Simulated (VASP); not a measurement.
# RbLuS2 (R-3m) in VASP: single point with r2SCAN

Aim: the single point of RbLuS2 with r2SCAN.

Everything below comes from runs of VASP 6.6.1. Logs are shortened: lines on timing, memory, paths and dates and some standing lists are left out, and cuts for length are marked.

## 1. The cell of the first run

It takes space group R-3m (No. 166, trigonal). Conventional cell: a = 3.975 Å, b = 3.975 Å, c = 22.919 Å, α = 90.00°, β = 90.00°, γ = 120.00°. Lu (site symmetry -3m) has 6 S at 2.71 Å within 3.6 Å. S (site symmetry 3m) has 3 Lu at 2.71 Å and 3 Rb at 3.30 Å and 3 S at 3.69 Å within 3.7 Å. Within 4.5 Å of Rb (site symmetry -3m) lie 6 S at 3.30 Å and 6 Rb at 3.97 Å and 6 Lu at 4.46 Å.

## 2. Single point, r2SCAN

Contents of POSCAR:

```
RbLuS2
1.0
    1.9874085371      1.1474308556      7.6397990482
   -1.9874085371      1.1474308556      7.6397990482
    0.0000000000     -2.2948617061      7.6397990490
Lu S Rb
1 2 1
Direct
    0.5000000000      0.5000000000      0.5000000000
    0.2297463647      0.2297463647      0.2297463647
    0.7702536353      0.7702536353      0.7702536353
    0.0000000000      0.0000000000      0.0000000000
```

Contents of INCAR.step1:

```
SYSTEM = RbLuS2
PREC     = Accurate       ! precision mode
ENCUT    = 520            ! plane-wave cutoff, eV
ISMEAR   = -1             ! smearing method
SIGMA    = 0.1            ! smearing width, eV
LREAL    = .FALSE.        ! projectors in reciprocal space
LASPH    = .TRUE.         ! aspherical terms in the spheres
NELM     = 100            ! most SCF steps
NBANDS   = 31             ! bands
GGA      = PE             ! functional
ALGO     = Normal         ! electronic algorithm
EDIFF    = 1E-4           ! SCF threshold, eV
LWAVE    = .TRUE.         ! write WAVECAR
LCHARG   = .FALSE.        ! write CHGCAR
```

Contents of INCAR.step2:

```
SYSTEM = RbLuS2
PREC     = Accurate       ! precision mode
ENCUT    = 520            ! plane-wave cutoff, eV
EDIFF    = 1E-7           ! SCF threshold, eV
ISMEAR   = -1             ! smearing method
SIGMA    = 0.1            ! smearing width, eV
LREAL    = .FALSE.        ! projectors in reciprocal space
LASPH    = .TRUE.         ! aspherical terms in the spheres
NELM     = 100            ! most SCF steps
ALGO     = Normal         ! electronic algorithm
ISIF     = 2              ! what is computed and relaxed
LWAVE    = .FALSE.        ! write WAVECAR
LCHARG   = .FALSE.        ! write CHGCAR
METAGGA  = R2SCAN         ! meta-GGA
LMIXTAU  = .TRUE.       
NBANDS   = 31             ! bands
ISTART   = 1
```

Contents of KPOINTS:

```
regular mesh
0
G
  6 6 6
  0 0 0
```

Potentials or basis: VASP PAW PBE potentials, release 64 (Lu, S, Rb_sv).

The run is started by

```bash
$ cat potpaw_PBE.64/Lu/POTCAR potpaw_PBE.64/S/POTCAR potpaw_PBE.64/Rb_sv/POTCAR > POTCAR
$ cp INCAR.step1 INCAR
$ mpirun -np 1 vasp_std > vasp.out
$ cp INCAR.step2 INCAR
$ mpirun -np 1 vasp_std > vasp.out
```

OUTCAR:

```text
SYSTEM = RbLuS2
   PREC = Accurate
   ENCUT = 520
   EDIFF = 1E-7
   ISMEAR = -1
   LREAL = .FALSE.
   LASPH = .TRUE.
   NELM = 100
   ISIF = 2
   METAGGA = R2SCAN
   ISTART = 1

 ion  position               nearest neighbor table
   1  0.500  0.500  0.500-   2 2.71   2 2.71   3 2.71   3 2.71   2 2.71   3 2.71   4 4.46   4 4.46
                             4 4.46   4 4.46   4 4.46   4 4.46
   2  0.230  0.230  0.230-   1 2.71   1 2.71   1 2.71   4 3.30   4 3.30   4 3.30
   3  0.770  0.770  0.770-   1 2.71   1 2.71   1 2.71   4 3.30   4 3.30   4 3.30
   4  0.000  0.000  0.000-   3 3.30   3 3.30   2 3.30   2 3.30   3 3.30   2 3.30   1 4.46   1 4.46
                             1 4.46   1 4.46   1 4.46   1 4.46

  LATTYP: Found a trigonal (rhomboedric) cell.
 ALAT       =     7.9770244928
 COS(alpha) =     0.8758569398

  Lattice vectors:

 A1 = (   1.9874085371,   1.1474308556,   7.6397990482)
 A2 = (  -1.9874085371,   1.1474308556,   7.6397990482)
 A3 = (   0.0000000000,  -2.2948617061,   7.6397990490)

Analysis of symmetry for initial positions (statically):
=====================================================================
 Subroutine PRICEL returns:
 Original cell was already a primitive cell.

 Routine SETGRP: Setting up the symmetry group for a
 trigonal (rhombohedral) supercell.

 Subroutine GETGRP returns: Found 12 space group operations
 (whereof 12 operations were pure point group operations)
 out of a pool of 12 trial point group operations.

The static configuration has the point symmetry D_3d.

Analysis of symmetry for dynamics (positions and initial velocities):
=====================================================================
 Subroutine PRICEL returns:
 Original cell was already a primitive cell.

 Routine SETGRP: Setting up the symmetry group for a
 trigonal (rhombohedral) supercell.

 Subroutine GETGRP returns: Found 12 space group operations
 (whereof 12 operations were pure point group operations)
 out of a pool of 12 trial point group operations.

The dynamic configuration has the point symmetry D_3d.

 Subroutine INISYM returns: Found 12 space group operations
 (whereof 12 operations are pure point group operations),
 and found     1 'primitive' translations

----------------------------------------------------------------------------------------

                                     Primitive cell

  volume of cell :     104.5314

  direct lattice vectors                    reciprocal lattice vectors
     1.987408537  1.147430856  7.639799048     0.251583905  0.145252035  0.043631165
    -1.987408537  1.147430856  7.639799048    -0.251583905  0.145252035  0.043631165
     0.000000000 -2.294861706  7.639799049     0.000000000 -0.290504070  0.043631165

  length of vectors
     7.977024493  7.977024493  7.977024493     0.293762308  0.293762308  0.293762308

  position of ions in fractional coordinates (direct lattice)
     0.500000000  0.500000000  0.500000000
     0.229746365  0.229746365  0.229746365
     0.770253635  0.770253635  0.770253635
     0.000000000  0.000000000  0.000000000

  ion indices of the primitive-cell ions
   primitive index   ion index
                 1           1
                 2           2
                 3           3
                 4           4

----------------------------------------------------------------------------------------

 KPOINTS: regular mesh

Automatic generation of k-mesh.
 Grid dimensions read from file:
 generate k-points for:    6    6    6

 Generating k-lattice:

  Cartesian coordinates                     Fractional coordinates (reciprocal lattice)
     0.041930651  0.024208673  0.007271861     0.166666667  0.000000000  0.000000000
    -0.041930651  0.024208673  0.007271861     0.000000000  0.166666667  0.000000000
     0.000000000 -0.048417345  0.007271861     0.000000000  0.000000000  0.166666667

  Length of vectors
     0.048960385  0.048960385  0.048960385

  Shift w.r.t. Gamma in fractional coordinates (k-lattice)
     0.000000000  0.000000000  0.000000000

 Subroutine IBZKPT returns following result:
 ===========================================

 Found     32 irreducible k-points:

 Following reciprocal coordinates:
            Coordinates               Weight
  0.000000  0.000000  0.000000      1.000000
  0.166667 -0.000000  0.000000      6.000000
  0.333333 -0.000000  0.000000      6.000000
  0.500000  0.000000  0.000000      3.000000
  0.166667  0.166667  0.000000      6.000000
  0.333333  0.166667  0.000000     12.000000
[... 16 lines left out ...]
  0.500000  0.500000  0.166667      6.000000
 -0.333333  0.500000  0.166667     12.000000
 [... further k-points ...]
   k-points           NKPTS =     32   k-points in BZ     NKDIM =     32   number of bands    NBANDS=     31
   number of dos      NEDOS =    301   number of ions     NIONS =      4
   total plane-waves  NPLWV = 216000
   dimension x,y,z NGX =    60 NGY =   60 NGZ =   60
   dimension x,y,z NGXF=   120 NGYF=  120 NGZF=  120
   ions per type =               1   2   1
   NGX,Y,Z   is equivalent  to a cutoff of  12.50, 12.50, 12.50 a.u.
   NGXF,Y,Z  is equivalent  to a cutoff of  25.01, 25.01, 25.01 a.u.
 SYSTEM =  RbLuS2
   PREC   = accura    normal or accurate (medium, high low for compatibility)
   ISTART =      1    job   : 0-new  1-cont  2-samecut
   ICHARG =      0    charge: 1-file 2-atom 10-const
   ISPIN  =      1    spin polarized calculation?
   LNONCOLLINEAR =      F non collinear calculations
   LSORBIT =      F    spin-orbit coupling
   LASPH  =      T    aspherical Exc in radial PAW
   ENCUT  =  520.0 eV  38.22 Ry    6.18 a.u.  14.83 14.83 14.83*2*pi/ulx,y,z
   NELM   =    100;   NELMIN=  2; NELMDL=  0     # of ELM steps
   EDIFF  = 0.1E-06   stopping-criterion for ELM
   LREAL  =      F    real-space projection
   EDIFFG = 0.1E-05   stopping-criterion for IOM
   NSW    =      0    number of steps for IOM
   IBRION =     -1    ionic relax: 0-MD 1-quasi-New 2-CG
   NFREE  =      0    steps in history (QN), initial steepest desc. (CG)
   ISIF   =      2    stress and relaxation
   ISYM   =      2    0-nonsym 1-usesym 2-fastsym
   POTIM  = 0.5000    time-step for ionic-motion
   TEBEG  =    0.0;   TEEND  =   0.0 temperature during run
   PSTRESS=    0.0 pullay stress
   NELECT =      46.0000    total number of electrons
   NUPDOWN=      -1.0000    fix difference up-down
   EMIN   =  10.00;   EMAX   =-10.00  energy-range for DOS
   EFERMI =   0.00;   METHOD = LEGACY
   ISMEAR =    -1;   SIGMA  =   0.10  broadening in eV -4-tet -1-fermi 0-gaus
   EFERMI_NEDOS =   21; number of points for ismear=-14 and -15
   IALGO  =     38    algorithm
   IMIX   =      4    mixing-type and parameters
     AMIX     =   0.40;   BMIX     =  1.00
     AMIX_MAG =   1.60;   BMIX_MAG =  1.00
  volume/ion in A,a.u.               =      26.13       176.35
  Fermi-wavevector in a.u.,A,eV,Ry     =   1.245217  2.353120 21.096734  1.550566
  Thomas-Fermi vector in A             =   2.379449
   LORBIT       =      0    0 simple, 1 ext, 2 COOP (PROOUT), +10 PAW based schemes
   METAGGA = R2SCAN    functional components
   LHFCALC =     F    Hartree Fock is set to
   AEXX    =    0.0000 exact exchange contribution
   IVDW    =     0    specifies the selected vdW correction
   LEPSILON=     F    determine dielectric tensor
   LRPA    =     F    only Hartree local field effects (RPA)
 non-spin polarized calculation
  energy-cutoff  :      520.00
  volume of cell :      104.53
 maximum number of plane-waves:      2842
   NGX = 29   NGY = 29   NGZ = 29

 number of electron      46.0000007 magnetization

 Free energy of the ion-electron system (eV)
  ---------------------------------------------------
  ext. energy  EPLUGINS =         0.00000000
  ---------------------------------------------------
  free energy    TOTEN  =       -76.41732625 eV

  energy without entropy =      -76.41732590  energy(sigma->0) =      -76.41732607

 E-fermi :   2.9282     XC(G=0):  -9.7855

 val. band max:        1.5635126700   @ k =   0.0000   0.0000   0.0000
 cond. band min:       4.2364928335   @ k =   0.5000   0.5000   0.0000
 fundamental gap:      2.6729801635
 Fermi energy:         2.9282080873

 k-point     1 :       0.0000    0.0000    0.0000
  band No.  band energies     occupation
      1     -55.0042      2.00000
      2     -25.3857      2.00000
      3     -25.0723      2.00000
      4     -24.9548      2.00000
      5     -24.9548      2.00000
      6     -10.6384      2.00000
[... 23 lines left out ...]
     30       7.7872      0.00000
     31       8.6386      0.00000

 k-point     2 :       0.1667   -0.0000    0.0000
  band No.  band energies     occupation
      1     -55.0035      2.00000
      2     -25.3701      2.00000
      3     -25.0657      2.00000
      4     -24.9857      2.00000
      5     -24.9615      2.00000
      6     -10.4829      2.00000
[... 23 lines left out ...]
     30       8.2890      0.00000
     31       9.3694      0.00000

 k-point     3 :       0.3333   -0.0000    0.0000
  band No.  band energies     occupation
      1     -55.0020      2.00000
      2     -25.3386      2.00000
      3     -25.0549      2.00000
      4     -25.0441      2.00000
      5     -24.9747      2.00000
      6     -10.2178      2.00000
[... 23 lines left out ...]
     30       8.6071      0.00000
     31       9.2976      0.00000

 k-point     4 :       0.5000    0.0000    0.0000
  band No.  band energies     occupation
      1     -55.0012      2.00000
      2     -25.3228      2.00000
      3     -25.0781      2.00000
      4     -25.0443      2.00000
      5     -24.9813      2.00000
      6     -10.2199      2.00000
[... 635 lines left out ...]
     30       9.0493      0.00000
     31       9.2753      0.00000

 k-point    23 :       0.5000    0.5000    0.1667
  band No.  band energies     occupation
      1     -55.0020      2.00000
      2     -25.3387      2.00000
      3     -25.0547      2.00000
      4     -25.0443      2.00000
      5     -24.9747      2.00000
      6     -10.2247      2.00000
[... 23 lines left out ...]
     30       8.8007      0.00000
     31       8.9692      0.00000

 k-point    24 :      -0.3333    0.5000    0.1667
  band No.  band energies     occupation
      1     -55.0012      2.00000
      2     -25.3226      2.00000
      3     -25.0619      2.00000
      4     -25.0448      2.00000
      5     -24.9976      2.00000
      6     -10.0354      2.00000
[... 23 lines left out ...]
     30       9.1331      0.00000
     31       9.1867      0.00000

 [... further k-points ...]

------------------------ aborting loop because EDIFF is reached ----------------------------------------

  FORCE on cell =-STRESS in cart. coord.  units (eV):
  Direction    XX          YY          ZZ          XY          YZ          ZX
  --------------------------------------------------------------------------------------
  -------------------------------------------------------------------------------------
  Total        0.1621588      0.1621588      0.0820823      0.0000000     -0.0000000      0.0000000
  in kB        2.4854453      2.4854453      1.2580947      0.0000000     -0.0000000      0.0000000
  external PRESSURE =       2.0763284 kB  Pullay stress =       0.0000000 kB

 VOLUME and BASIS-vectors are now :
 -----------------------------------------------------------------------------
  energy-cutoff  :      520.00
  volume of cell :      104.53
      direct lattice vectors                 reciprocal lattice vectors
     1.987408537  1.147430856  7.639799048     0.251583905  0.145252035  0.043631165
    -1.987408537  1.147430856  7.639799048    -0.251583905  0.145252035  0.043631165
     0.000000000 -2.294861706  7.639799049     0.000000000 -0.290504070  0.043631165

 POSITION                                       TOTAL-FORCE (eV/Angst)
 -----------------------------------------------------------------------------------
      0.00000      0.00000     11.45970         0.000000     -0.000000     -0.000000
      0.00000      0.00000      5.26565         0.000000      0.000000      0.030639
      0.00000      0.00000     17.65375         0.000000     -0.000000     -0.030639
      0.00000      0.00000      0.00000         0.000000      0.000000     -0.000000
 -----------------------------------------------------------------------------------
    total drift:                               -0.000000      0.000000     -0.000000

  FREE ENERGIE OF THE ION-ELECTRON SYSTEM (eV)
  ---------------------------------------------------
  free  energy   TOTEN  =       -76.4173262533 eV

  energy  without entropy=      -76.4173258951  energy(sigma->0) =      -76.41732607
```

It took 32 min on 1 thread of Intel Xeon Platinum 8259CL at 2.50GHz (Skylake/Cascade Lake), shared host; peak memory 0.64 GiB.

What came out:

```yaml
Free_energy: -76.4173 eV
Pressure: 0.2 GPa
Largest_force: 0.031 eV/Å
Band_gap_on_the_k_mesh: 2.67 eV (least direct gap 3.49 eV)
```

Forces on the atoms (eV/Å):
```
Lu   0.000  0.000  0.000
S    0.000  0.000  0.031
S    0.000  0.000 -0.031
Rb   0.000  0.000  0.000
```

Stress tensor (GPa, compression positive):
```
0.25 0.00 0.00
0.00 0.25 0.00
0.00 0.00 0.13
```

Caveat: the PAW data sets were made with another functional, which shifts forces and pressure a little; spin-orbit coupling is left out, which moves the levels of the heavy elements. A k mesh can miss the band edges.
